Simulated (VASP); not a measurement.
# A first-principles U for FeSe2 (Ferroselite)

What U does FeSe2 (Ferroselite) call for? The start is a cell from a database of measured crystal structures.

Calculated with VASP 6.6.1; PBEsol, spin-polarised from an antiferromagnetic start; plane waves and PAW (Fe, Fe, Se), in the first sound run; inputs show where later runs differ.

Report form: the programs' logs are mostly left out.

The database entry behind the starting cell differs from later determinations by our own check (old inner coordinates), so it need not match the best structure at ambient conditions.

**1. Starting point**

It takes space group Pnnm (No. 58, orthorhombic). The conventional cell has a = 4.800 Å, b = 5.782 Å, c = 3.583 Å, α = 90.00°, β = 90.00°, γ = 90.00°. Nearest to Fe lie 6 Se at 2.37 to 2.38 Å. Nearest to Se lie 3 Fe at 2.37 to 2.38 Å and 1 Se at 2.54 Å. Farther neighbours and most contacts between anions are not listed.

**2. Ground state**

The shifted atom is typed as a species of its own, and density and orbitals are saved as the common start.

INCAR reads:

```
SYSTEM = FeSe2
PREC = Accurate
ENCUT = 350
EDIFF = 1E-06
NELM = 150
ISMEAR = 0
SIGMA = 0.05
LREAL = .FALSE.
ALGO = Normal
GGA = PS
NBANDS = 56
ISPIN = 2
MAGMOM = 3 -3 3 -3 0 0 0 0 0 0 0 0
LASPH = .TRUE.
LMAXMIX = 4
LORBIT = 11
LWAVE = .TRUE.
LCHARG = .TRUE.
KPAR = 2
NCORE = 2
AMIX = 0.2
BMIX = 1E-04
AMIX_MAG = 0.8
BMIX_MAG = 1E-04
```

POSCAR reads:

```
FeSe2
1.0
    4.8002000000      0.0000000000      0.0000000000
    0.0000000000     11.5646000000      0.0000000000
    0.0000000000      0.0000000000      3.5834000000
Fe Fe Se
1 3 8
Direct
    0.5000000000      0.2500000000      0.5000000000
    0.5000000000      0.7500000000      0.5000000000
    0.0000000000      0.0000000000      0.0000000000
    0.0000000000      0.5000000000      0.0000000000
    0.2873000000      0.4350500000      0.5000000000
    0.2873000000      0.9350500000      0.5000000000
    0.7127000000      0.0649500000      0.5000000000
    0.7127000000      0.5649500000      0.5000000000
    0.7873000000      0.3149500000      0.0000000000
    0.7873000000      0.8149500000      0.0000000000
    0.2127000000      0.1850500000      0.0000000000
    0.2127000000      0.6850500000      0.0000000000
```

KPOINTS reads:

```
Automatic mesh
0
Gamma
3 2 4
0 0 0
```

PAW data sets: Fe, Fe and Se (PBE family, release 64).

The run is started by

```sh
mpirun -np 4 vasp_std
```

Wall time 39 s (4 MPI ranks of Intel Xeon 6975P-C (Granite Rapids), shared host); peak memory 0.84 GiB; 2.3 min of CPU time.

The gap is read on the k-mesh alone, so it is an upper bound where the band edges lie off the mesh. The PAW data sets were made with PBE, which is usual practice but a small mismatch for other functionals.

A gap read on the k-mesh alone can miss the band edges.

Numbers from this step:

```
electronic cycles                               : 21
electrons                                       : 80
free energy (TOTEN)                             : -71.9110 eV
Fermi energy                                    : 6.119 eV
labelled metallic, from the levels on this mesh : no
gap on the k-mesh                               : 0.2453 eV
least direct gap on the k-mesh                  : 0.7658 eV
```

The spin moment in the PAW sphere vanishes on all atoms.

Force by atom:

```tsv
atom	x (eV/Å)	y (eV/Å)	z (eV/Å)	size
Fe1	0.000	0.000	0.000	0.000
Fe2	0.000	0.000	0.000	0.000
Fe3	0.000	0.000	0.000	0.000
Fe4	0.000	0.000	0.000	0.000
Se5	-0.367	-0.164	0.000	0.403
Se6	-0.367	-0.164	0.000	0.402
Se7	0.367	0.165	0.000	0.403
Se8	0.367	0.164	0.000	0.402
Se9	-0.367	0.164	0.000	0.402
Se10	-0.367	0.164	0.000	0.402
Se11	0.367	-0.164	0.000	0.402
Se12	0.367	-0.164	0.000	0.402
```

The moments of the start collapsed, so the response belongs to a non-magnetic state; other starts were not tried.

**3. Shifted potential, frozen density, alpha -0.2**

This step: PBEsol, with a shift of one shell's potential, spin-polarised from an antiferromagnetic start; plane waves and PAW (Fe, Fe, Se) (VASP 6.6.1).

With the density held, the shell's charge shows the bare response.

INCAR: that of step 2 with these lines changed.

```diff
@@ -16,4 +16,4 @@
 LORBIT = 11
-LWAVE = .TRUE.
-LCHARG = .TRUE.
+LWAVE = .FALSE.
+LCHARG = .FALSE.
 KPAR = 2
@@ -24 +24,7 @@
 BMIX_MAG = 1E-04
+LDAU = .TRUE.
+LDAUTYPE = 3
+LDAUL = 2 -1 -1
+LDAUU = -0.2 0 0
+LDAUJ = -0.2 0 0
+ICHARG = 11
```

POSCAR is that of step 2.

KPOINTS is that of step 2.

The run starts from files that an earlier step left in the folder.

The run is started by

```sh
mpirun -np 4 vasp_std
```

The job ended after 10 s (4 MPI ranks; peak memory 0.82 GiB; 35 s of CPU time).

Numbers from this step:

```yaml
electronic_cycles: 4
free_energy_toten: -70.6309 eV
fermi_energy: 6.147 eV
gap_on_the_k_mesh: 0.2495 eV
least_direct_gap_on_the_k_mesh: 0.6210 eV
```

Energy at zero smearing: -70.63094 eV.

**4. Shifted potential, relaxed density, alpha -0.2**

With self-consistency the other electrons screen the shift.

INCAR: that of step 3 with these lines changed.

```diff
@@ -29,2 +29 @@
 LDAUJ = -0.2 0 0
-ICHARG = 11
```

POSCAR is that of step 3.

KPOINTS is that of step 3.

The run is started by

```sh
mpirun -np 4 vasp_std
```

Elapsed: 27 s, on 4 MPI ranks; peak memory 0.85 GiB.

Numbers from this step:

| Property | Result |
| --- | --- |
| electronic cycles | 10 |
| free energy (TOTEN) | -70.6158 eV |
| Fermi energy | 6.129 eV |
| gap on the k-mesh | 0.2496 eV |
| least direct gap on the k-mesh | 0.7524 eV |

Force by atom:

```tsv
atom	x (eV/Å)	y (eV/Å)	z (eV/Å)	size
Fe1	0.000	0.000	0.000	0.000
Fe2	0.000	0.000	0.000	0.000
Fe3	-0.001	-0.003	0.000	0.003
Fe4	0.001	0.003	0.000	0.003
Se5	-0.388	-0.127	0.000	0.408
Se6	-0.371	-0.167	0.000	0.407
Se7	0.388	0.127	0.000	0.408
Se8	0.371	0.167	0.000	0.407
Se9	-0.334	0.195	0.000	0.387
Se10	-0.368	0.164	0.000	0.403
Se11	0.334	-0.196	0.000	0.387
Se12	0.368	-0.164	0.000	0.403
```

Energy at zero smearing: -70.61578 eV.

The run ends at a pressure of -5.22 GPa, with forces up to 0.41 eV/Å.

**5. Shifted potential, frozen density, alpha -0.1**

INCAR: that of step 4 with these lines changed.

```diff
@@ -27,3 +27,4 @@
 LDAUL = 2 -1 -1
-LDAUU = -0.2 0 0
-LDAUJ = -0.2 0 0
+LDAUU = -0.1 0 0
+LDAUJ = -0.1 0 0
+ICHARG = 11
```

POSCAR is that of step 4.

KPOINTS is that of step 4.

The run starts from files that an earlier step left in the folder.

The run is started by

```sh
mpirun -np 4 vasp_std
```

The job ended after 10 s (4 MPI ranks; peak memory 0.81 GiB; 34 s of CPU time).

Numbers from this step:

```yaml
electronic_cycles: 3
free_energy_toten: -71.2662 eV
fermi_energy: 6.134 eV
gap_on_the_k_mesh: 0.2488 eV
least_direct_gap_on_the_k_mesh: 0.6979 eV
```

Energy at zero smearing: -71.26619 eV.

**6. Shifted potential, relaxed density, alpha -0.1**

INCAR: that of step 5 with these lines changed.

```diff
@@ -29,2 +29 @@
 LDAUJ = -0.1 0 0
-ICHARG = 11
```

POSCAR is that of step 5.

KPOINTS is that of step 5.

The run is started by

```sh
mpirun -np 4 vasp_std
```

The job ended after 28 s (4 MPI ranks; peak memory 0.85 GiB; 96 s of CPU time).

Numbers from this step:

```
electronic cycles              : 10
free energy (TOTEN)            : -71.2625 eV
Fermi energy                   : 6.124 eV
gap on the k-mesh              : 0.2475 eV
least direct gap on the k-mesh : 0.7600 eV
```

Force by atom:

```tsv
atom	x (eV/Å)	y (eV/Å)	z (eV/Å)	size
Fe1	0.000	0.000	0.000	0.000
Fe2	0.000	0.000	0.000	0.000
Fe3	0.000	-0.002	0.000	0.002
Fe4	0.000	0.002	0.000	0.002
Se5	-0.378	-0.146	0.000	0.405
Se6	-0.370	-0.166	0.000	0.405
Se7	0.378	0.146	0.000	0.405
Se8	0.370	0.166	0.000	0.405
Se9	-0.351	0.180	0.000	0.394
Se10	-0.368	0.164	0.000	0.403
Se11	0.351	-0.180	0.000	0.394
Se12	0.368	-0.164	0.000	0.403
```

Energy at zero smearing: -71.26245 eV.

The run ends at a pressure of -5.30 GPa, with forces up to 0.41 eV/Å.

**7. Shifted potential, frozen density, alpha 0.1**

INCAR: that of step 6 with these lines changed.

```diff
@@ -27,3 +27,4 @@
 LDAUL = 2 -1 -1
-LDAUU = -0.1 0 0
-LDAUJ = -0.1 0 0
+LDAUU = 0.1 0 0
+LDAUJ = 0.1 0 0
+ICHARG = 11
```

POSCAR is that of step 6.

KPOINTS is that of step 6.

The WAVECAR or CHGCAR of an earlier step is read.

The run is started by

```sh
mpirun -np 4 vasp_std
```

Wall time 10 s (4 MPI ranks); peak memory 0.82 GiB; 34 s of CPU time.

Energy at zero smearing: -72.56513 eV.

**8. Shifted potential, relaxed density, alpha 0.1**

INCAR: that of step 7 with these lines changed.

```diff
@@ -29,2 +29 @@
 LDAUJ = 0.1 0 0
-ICHARG = 11
```

POSCAR is that of step 7.

KPOINTS is that of step 7.

The run is started by

```sh
mpirun -np 4 vasp_std
```

Wall time 26 s (4 MPI ranks); peak memory 0.84 GiB; 95 s of CPU time.

Energy at zero smearing: -72.56144 eV.

The run ends at a pressure of -5.48 GPa, with forces up to 0.41 eV/Å.

**9. Shifted potential, frozen density, alpha 0.2**

INCAR: that of step 8 with these lines changed.

```diff
@@ -27,3 +27,4 @@
 LDAUL = 2 -1 -1
-LDAUU = 0.1 0 0
-LDAUJ = 0.1 0 0
+LDAUU = 0.2 0 0
+LDAUJ = 0.2 0 0
+ICHARG = 11
```

POSCAR is that of step 8.

KPOINTS is that of step 8.

The WAVECAR or CHGCAR of an earlier step is read.

The run is started by

```sh
mpirun -np 4 vasp_std
```

Elapsed: 9.6 s, on 4 MPI ranks; peak memory 0.82 GiB; 36 s of CPU time.

Energy at zero smearing: -73.22840 eV.

**10. Shifted potential, relaxed density, alpha 0.2**

INCAR: that of step 9 with these lines changed.

```diff
@@ -29,2 +29 @@
 LDAUJ = 0.2 0 0
-ICHARG = 11
```

POSCAR is that of step 9.

KPOINTS is that of step 9.

The run is started by

```sh
mpirun -np 4 vasp_std
```

Elapsed: 24 s, on 4 MPI ranks; peak memory 0.86 GiB.

Energy at zero smearing: -73.21380 eV.

The run ends at a pressure of -5.56 GPa, with forces up to 0.42 eV/Å.

**11. Summary**

This step: linear-response U, PBEsol; plane waves and PAW (VASP 6.6.1).

Derived from the runs above.

This step gave:

```
bare response          : 0.9320 e/eV
screened response      : 0.1850 e/eV
U from linear response : 4.332 eV
```

The change of the charge in the shell of the shifted atom, thousandths of an electron by potential shift:

```tsv
potential shift (eV)	frozen density (e)	relaxed density (e)
-0.200	-190	-36
-0.100	-94	-18
0.000	0	0
0.100	92	19
0.200	183	38
```

**12. Results**

```
U from linear response : 4.33 eV
bare response          : 0.932 e/eV
screened response      : 0.185 e/eV
```

Linear response gives U = 4.3 eV for the d shell of Fe. The moments of the start collapsed, so this U belongs to a non-magnetic state, which need not be the crystal's. U = 1/χ − 1/χ₀, with χ the screened and χ₀ the bare slope of the shell's charge; in this program a positive shift raises the charge. The charges are printed to three decimals, which adds noise to both slopes. The value belongs to this projector sphere, magnetic state and cell; a small cell changes it, since the images are shifted too. The bare response exceeds the screened one, as it must for a positive U.

[Lines on the potential files, build, host, timing and source positions are cut from VASP's logs without a mark.]

[Logs are printed without paths, hosts, clocks, repeated set-up lines and the standing remarks that a program may print on its own settings, such as how far it seeks lower states.]

[Hosts, paths, dates, database ids (printed as entryN), source tags and the programs' standing remarks are cut or masked in the printed files.]

[In band tables of VASP the shares of atoms and orbitals are scaled to a sum of 1 inside the atoms' spheres.]

[Runs that stopped without an error message from VASP are left out.]
